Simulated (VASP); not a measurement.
# YTiGe (P4/nmm) in VASP: single point with r2SCAN

Aim: the single point of YTiGe with r2SCAN.

Everything below comes from runs of VASP 6.6.1. Logs are shortened: lines on timing, memory, paths and dates and some standing lists are left out, and cuts for length are marked.

### 1 The cell of the first run

The structure is tetragonal, space group P4/nmm (No. 129). The conventional cell has a = 4.045 Å, b = 4.045 Å, c = 7.622 Å, α = 90.00°, β = 90.00°, γ = 90.00°. Within 4.1 Å of Y (site symmetry 4mm) lie 5 Ge at 2.93 to 3.06 Å and 4 Ti at 3.30 Å and 8 Y at 3.74 to 4.04 Å. Within 3.7 Å of Ge (site symmetry 4mm) lie 4 Ti at 2.82 Å and 5 Y at 2.93 to 3.06 Å. Ti (site symmetry -4m2) has 4 Ge at 2.82 Å and 4 Ti at 2.86 Å and 4 Y at 3.30 Å within 3.7 Å.

### 2 Single point, r2SCAN

POSCAR

```
YTiGe
1.0
    4.0448300000      0.0000000000      0.0000000000
    0.0000000000      4.0448300000      0.0000000000
    0.0000000000      0.0000000000      7.6221420000
Y Ge Ti
2 2 2
Direct
    0.2500000000      0.2500000000      0.6580000000
    0.7500000000      0.7500000000      0.3420000000
    0.2500000000      0.2500000000      0.2570000000
    0.7500000000      0.7500000000      0.7430000000
    0.7500000000      0.2500000000      0.0000000000
    0.2500000000      0.7500000000      0.0000000000
```

INCAR.step1

```
SYSTEM = YTiGe
ALGO     = Normal         ! electronic algorithm
EDIFF    = 1E-4           ! SCF threshold, eV
ENCUT    = 520            ! plane-wave cutoff, eV
GGA      = PE             ! functional
ISMEAR   = -5             ! smearing method
LASPH    = .True.         ! aspherical terms in the spheres
LCHARG   = .False.        ! write CHGCAR
LREAL    = .False.        ! projectors in reciprocal space
LWAVE    = .True.         ! write WAVECAR
NBANDS   = 46             ! bands
NELM     = 60             ! most SCF steps
PREC     = Accurate       ! precision mode
SIGMA    = 0.1            ! smearing width, eV
```

INCAR.step2

```
SYSTEM = YTiGe
ALGO     = Normal         ! electronic algorithm
EDIFF    = 1E-6           ! SCF threshold, eV
ENCUT    = 520            ! plane-wave cutoff, eV
ISIF     = 2              ! what is computed and relaxed
ISMEAR   = -5             ! smearing method
ISTART   = 1            
LASPH    = .True.         ! aspherical terms in the spheres
LCHARG   = .False.        ! write CHGCAR
LMIXTAU  = .True.       
LREAL    = .False.        ! projectors in reciprocal space
LWAVE    = .False.        ! write WAVECAR
METAGGA  = R2SCAN         ! meta-GGA
NBANDS   = 46             ! bands
NELM     = 60             ! most SCF steps
PREC     = Accurate       ! precision mode
SIGMA    = 0.1            ! smearing width, eV
```

KPOINTS

```
k-points
0
Gamma
  6 6 4
  0 0 0
```

Potentials or basis: VASP PAW PBE potentials, release 64 (Y_sv, Ge_d, Ti_sv).

Run with:

```bash
$ cat potpaw_PBE.64/Y_sv/POTCAR potpaw_PBE.64/Ge_d/POTCAR potpaw_PBE.64/Ti_sv/POTCAR > POTCAR
$ cp INCAR.step1 INCAR
$ mpirun -np 1 vasp_std > vasp.out
$ cp INCAR.step2 INCAR
$ mpirun -np 1 vasp_std > vasp.out
```

OUTCAR:

```text
SYSTEM = YTiGe
   EDIFF = 1E-6
   ENCUT = 520
   ISIF = 2
   ISMEAR = -5
   ISTART = 1
   LASPH = .True.
   LREAL = .False.
   METAGGA = R2SCAN
   NELM = 60
   PREC = Accurate

 ion  position               nearest neighbor table
   1  0.250  0.250  0.658-   4 2.93   4 2.93   4 2.93   4 2.93   3 3.06   6 3.30   6 3.30   5 3.30
                             5 3.30   2 3.74   2 3.74   2 3.74   2 3.74
   2  0.750  0.750  0.342-   3 2.93   3 2.93   3 2.93   3 2.93   4 3.06   5 3.30   6 3.30   6 3.30
                             5 3.30   1 3.74   1 3.74   1 3.74   1 3.74
   3  0.250  0.250  0.257-   5 2.82   6 2.82   6 2.82   5 2.82   2 2.93   2 2.93   2 2.93   2 2.93
                             1 3.06
   4  0.750  0.750  0.743-   5 2.82   6 2.82   5 2.82   6 2.82   1 2.93   1 2.93   1 2.93   1 2.93
                             2 3.06
   5  0.750  0.250  0.000-   3 2.82   4 2.82   4 2.82   3 2.82   6 2.86   6 2.86   6 2.86   6 2.86
                             1 3.30   2 3.30   2 3.30   1 3.30
   6  0.250  0.750  0.000-   3 2.82   4 2.82   3 2.82   4 2.82   5 2.86   5 2.86   5 2.86   5 2.86
                             2 3.30   1 3.30   2 3.30   1 3.30

  LATTYP: Found a simple tetragonal cell.
 ALAT       =     4.0448300000
 C/A-ratio  =     1.8844159087

  Lattice vectors:

 A1 = (   4.0448300000,   0.0000000000,   0.0000000000)
 A2 = (   0.0000000000,   4.0448300000,   0.0000000000)
 A3 = (   0.0000000000,   0.0000000000,   7.6221420000)

Analysis of symmetry for initial positions (statically):
=====================================================================
 Subroutine PRICEL returns:
 Original cell was already a primitive cell.

 Routine SETGRP: Setting up the symmetry group for a
 simple tetragonal supercell.

 Subroutine GETGRP returns: Found 16 space group operations
 (whereof  4 operations were pure point group operations)
 out of a pool of 16 trial point group operations.

The static configuration has the point symmetry C_2h.
 The point group associated with its full space group is D_4h.

Analysis of symmetry for dynamics (positions and initial velocities):
=====================================================================
 Subroutine PRICEL returns:
 Original cell was already a primitive cell.

 Routine SETGRP: Setting up the symmetry group for a
 simple tetragonal supercell.

 Subroutine GETGRP returns: Found 16 space group operations
 (whereof  4 operations were pure point group operations)
 out of a pool of 16 trial point group operations.

The dynamic configuration has the point symmetry C_2h.
 The point group associated with its full space group is D_4h.

 Subroutine INISYM returns: Found 16 space group operations
 (whereof  4 operations are pure point group operations),
 and found     1 'primitive' translations

----------------------------------------------------------------------------------------

                                     Primitive cell

  volume of cell :     124.7032

  direct lattice vectors                    reciprocal lattice vectors
     4.044830000  0.000000000  0.000000000     0.247229179  0.000000000  0.000000000
     0.000000000  4.044830000  0.000000000     0.000000000  0.247229179  0.000000000
     0.000000000  0.000000000  7.622142000     0.000000000  0.000000000  0.131196716

  length of vectors
     4.044830000  4.044830000  7.622142000     0.247229179  0.247229179  0.131196716

  position of ions in fractional coordinates (direct lattice)
     0.250000000  0.250000000  0.658000000
     0.750000000  0.750000000  0.342000000
     0.250000000  0.250000000  0.257000000
     0.750000000  0.750000000  0.743000000
     0.750000000  0.250000000  0.000000000
     0.250000000  0.750000000  0.000000000

  ion indices of the primitive-cell ions
   primitive index   ion index
                 1           1
                 2           2
                 3           3
                 4           4
                 5           5
                 6           6

----------------------------------------------------------------------------------------

 KPOINTS: k-points

Automatic generation of k-mesh.
 Grid dimensions read from file:
 generate k-points for:    6    6    4

 Generating k-lattice:

  Cartesian coordinates                     Fractional coordinates (reciprocal lattice)
     0.041204863  0.000000000  0.000000000     0.166666667  0.000000000  0.000000000
     0.000000000  0.041204863  0.000000000     0.000000000  0.166666667  0.000000000
     0.000000000  0.000000000  0.032799179     0.000000000  0.000000000  0.250000000

  Length of vectors
     0.041204863  0.041204863  0.032799179

  Shift w.r.t. Gamma in fractional coordinates (k-lattice)
     0.000000000  0.000000000  0.000000000

 TETIRR: Found    216 inequivalent tetrahedra from      864

 Subroutine IBZKPT returns following result:
 ===========================================

 Found     30 irreducible k-points:

 Following reciprocal coordinates:
            Coordinates               Weight
  0.000000  0.000000  0.000000      1.000000
  0.166667  0.000000  0.000000      4.000000
  0.333333  0.000000  0.000000      4.000000
  0.500000  0.000000  0.000000      2.000000
  0.166667  0.166667  0.000000      4.000000
  0.333333  0.166667  0.000000      8.000000
[... 16 lines left out ...]
  0.333333  0.000000  0.500000      4.000000
  0.500000  0.000000  0.500000      2.000000
 [... further k-points ...]
   k-points           NKPTS =     30   k-points in BZ     NKDIM =     30   number of bands    NBANDS=     46
   number of dos      NEDOS =    301   number of ions     NIONS =      6
   total plane-waves  NPLWV =  54000
   dimension x,y,z NGX =    30 NGY =   30 NGZ =   60
   dimension x,y,z NGXF=    60 NGYF=   60 NGZF=  120
   ions per type =               2   2   2
   NGX,Y,Z   is equivalent  to a cutoff of  12.33, 12.33, 13.09 a.u.
   NGXF,Y,Z  is equivalent  to a cutoff of  24.66, 24.66, 26.17 a.u.
 SYSTEM =  YTiGe
   PREC   = accura    normal or accurate (medium, high low for compatibility)
   ISTART =      1    job   : 0-new  1-cont  2-samecut
   ICHARG =      0    charge: 1-file 2-atom 10-const
   ISPIN  =      1    spin polarized calculation?
   LNONCOLLINEAR =      F non collinear calculations
   LSORBIT =      F    spin-orbit coupling
   LASPH  =      T    aspherical Exc in radial PAW
   ENCUT  =  520.0 eV  38.22 Ry    6.18 a.u.   7.52  7.52 14.17*2*pi/ulx,y,z
   NELM   =     60;   NELMIN=  2; NELMDL=  0     # of ELM steps
   EDIFF  = 0.1E-05   stopping-criterion for ELM
   LREAL  =      F    real-space projection
   EDIFFG = 0.1E-04   stopping-criterion for IOM
   NSW    =      0    number of steps for IOM
   IBRION =     -1    ionic relax: 0-MD 1-quasi-New 2-CG
   NFREE  =      0    steps in history (QN), initial steepest desc. (CG)
   ISIF   =      2    stress and relaxation
   ISYM   =      2    0-nonsym 1-usesym 2-fastsym
   POTIM  = 0.5000    time-step for ionic-motion
   TEBEG  =    0.0;   TEEND  =   0.0 temperature during run
   PSTRESS=    0.0 pullay stress
   NELECT =      74.0000    total number of electrons
   NUPDOWN=      -1.0000    fix difference up-down
   EMIN   =  10.00;   EMAX   =-10.00  energy-range for DOS
   EFERMI =   0.00;   METHOD = LEGACY
   ISMEAR =    -5;   SIGMA  =   0.10  broadening in eV -4-tet -1-fermi 0-gaus
   EFERMI_NEDOS =   21; number of points for ismear=-14 and -15
   IALGO  =     38    algorithm
   IMIX   =      4    mixing-type and parameters
     AMIX     =   0.40;   BMIX     =  1.00
     AMIX_MAG =   1.60;   BMIX_MAG =  1.00
  volume/ion in A,a.u.               =      20.78       140.26
  Fermi-wavevector in a.u.,A,eV,Ry     =   1.375708  2.599711 25.750006  1.892572
  Thomas-Fermi vector in A             =   2.501019
   LORBIT       =      0    0 simple, 1 ext, 2 COOP (PROOUT), +10 PAW based schemes
   METAGGA = R2SCAN    functional components
   LHFCALC =     F    Hartree Fock is set to
   AEXX    =    0.0000 exact exchange contribution
   IVDW    =     0    specifies the selected vdW correction
   LEPSILON=     F    determine dielectric tensor
   LRPA    =     F    only Hartree local field effects (RPA)
 non-spin polarized calculation
 Fermi weights with tetrahedron method with Bloechl corrections
  energy-cutoff  :      520.00
  volume of cell :      124.70
 maximum number of plane-waves:      3392
   NGX = 15   NGY = 15   NGZ = 29

 number of electron      73.9999963 magnetization

 Free energy of the ion-electron system (eV)
  ---------------------------------------------------
  ext. energy  EPLUGINS =         0.00000000
  ---------------------------------------------------
  free energy    TOTEN  =       -98.89928027 eV

  energy without entropy =      -98.89928027  energy(sigma->0) =      -98.89928027

 E-fermi :   5.9010     XC(G=0): -11.7328

 val. band max:        5.9089762013   @ k =   0.0000   0.0000   0.0000
 cond. band min:       5.7711100064   @ k =   0.1667   0.1667   0.5000
 fundamental gap:     -0.1378661949
 Fermi energy:         5.9009650895

 k-point     1 :       0.0000    0.0000    0.0000
  band No.  band energies     occupation
      1     -53.2158      2.00000
      2     -53.1143      2.00000
      3     -37.8256      2.00000
      4     -37.7972      2.00000
      5     -28.5273      2.00000
      6     -28.5273      2.00000
[... 38 lines left out ...]
     45       8.7347      0.00000
     46       8.7698      0.00000

 k-point     2 :       0.1667    0.0000    0.0000
  band No.  band energies     occupation
      1     -53.2090      2.00000
      2     -53.1210      2.00000
      3     -37.8222      2.00000
      4     -37.7977      2.00000
      5     -28.5085      2.00000
      6     -28.5057      2.00000
[... 38 lines left out ...]
     45       8.4900      0.00000
     46       8.7112      0.00000

 k-point     3 :       0.3333    0.0000    0.0000
  band No.  band energies     occupation
      1     -53.1902      2.00000
      2     -53.1395      2.00000
      3     -37.8141      2.00000
      4     -37.8000      2.00000
      5     -28.4890      2.00000
      6     -28.4452      2.00000
[... 1018 lines left out ...]
     45       8.6293      0.00000
     46       8.6482      0.00000

 k-point    24 :       0.5000    0.0000    0.5000
  band No.  band energies     occupation
      1     -53.1647      2.00000
      2     -53.1647      2.00000
      3     -37.8056      2.00000
      4     -37.8056      2.00000
      5     -28.4629      2.00000
      6     -28.4629      2.00000
[... 38 lines left out ...]
     45       8.3634      0.00000
     46       8.3634      0.00000

 [... further k-points ...]

------------------------ aborting loop because EDIFF is reached ----------------------------------------

  FORCE on cell =-STRESS in cart. coord.  units (eV):
  Direction    XX          YY          ZZ          XY          YZ          ZX
  --------------------------------------------------------------------------------------
  -------------------------------------------------------------------------------------
  Total        0.6287316      0.6287316      0.3661474      0.0000000      0.0000000     -0.0000000
  in kB        8.0778960      8.0778960      4.7042344      0.0000000      0.0000000     -0.0000000
  external PRESSURE =       6.9533422 kB  Pullay stress =       0.0000000 kB

 VOLUME and BASIS-vectors are now :
 -----------------------------------------------------------------------------
  energy-cutoff  :      520.00
  volume of cell :      124.70
      direct lattice vectors                 reciprocal lattice vectors
     4.044830000  0.000000000  0.000000000     0.247229179  0.000000000  0.000000000
     0.000000000  4.044830000  0.000000000     0.000000000  0.247229179  0.000000000
     0.000000000  0.000000000  7.622142000     0.000000000  0.000000000  0.131196716

 POSITION                                       TOTAL-FORCE (eV/Angst)
 -----------------------------------------------------------------------------------
      1.01121      1.01121      5.01537        -0.000000      0.000000      0.028600
      3.03362      3.03362      2.60677        -0.000000      0.000000     -0.028600
      1.01121      1.01121      1.95889         0.000000     -0.000000     -0.674957
      3.03362      3.03362      5.66325        -0.000000     -0.000000      0.674957
      3.03362      1.01121      0.00000         0.000000      0.000000     -0.000000
      1.01121      3.03362      0.00000        -0.000000      0.000000     -0.000000
 -----------------------------------------------------------------------------------
    total drift:                                0.000000      0.000000     -0.000000

  FREE ENERGIE OF THE ION-ELECTRON SYSTEM (eV)
  ---------------------------------------------------
  free  energy   TOTEN  =       -98.8992802681 eV

  energy  without entropy=      -98.8992802681  energy(sigma->0) =      -98.89928027
```

Run time: 12 min. Hardware: 1 thread of AMD EPYC 7R13 (Zen 3), shared host; peak memory 0.31 GiB.

What came out:

```
Free energy            : -98.8993 eV
Pressure               : 0.7 GPa
Largest force          : 0.675 eV/Å
Band gap on the k mesh : zero (bands 37 and 38 overlap by 1.07 eV)
```

Forces in eV/Å, atoms in the order of the input:
```
Y    0.000  0.000  0.029
Y    0.000  0.000 -0.029
Ge   0.000  0.000 -0.675
Ge   0.000  0.000  0.675
Ti   0.000  0.000  0.000
Ti   0.000  0.000  0.000
```

Stress tensor (GPa, compression positive):
```
0.81 0.00 0.00
0.00 0.81 0.00
0.00 0.00 0.47
```

Caveat: the PAW data sets were made with another functional, which shifts forces and pressure a little; tetrahedron occupations give inexact forces and stress in metals.
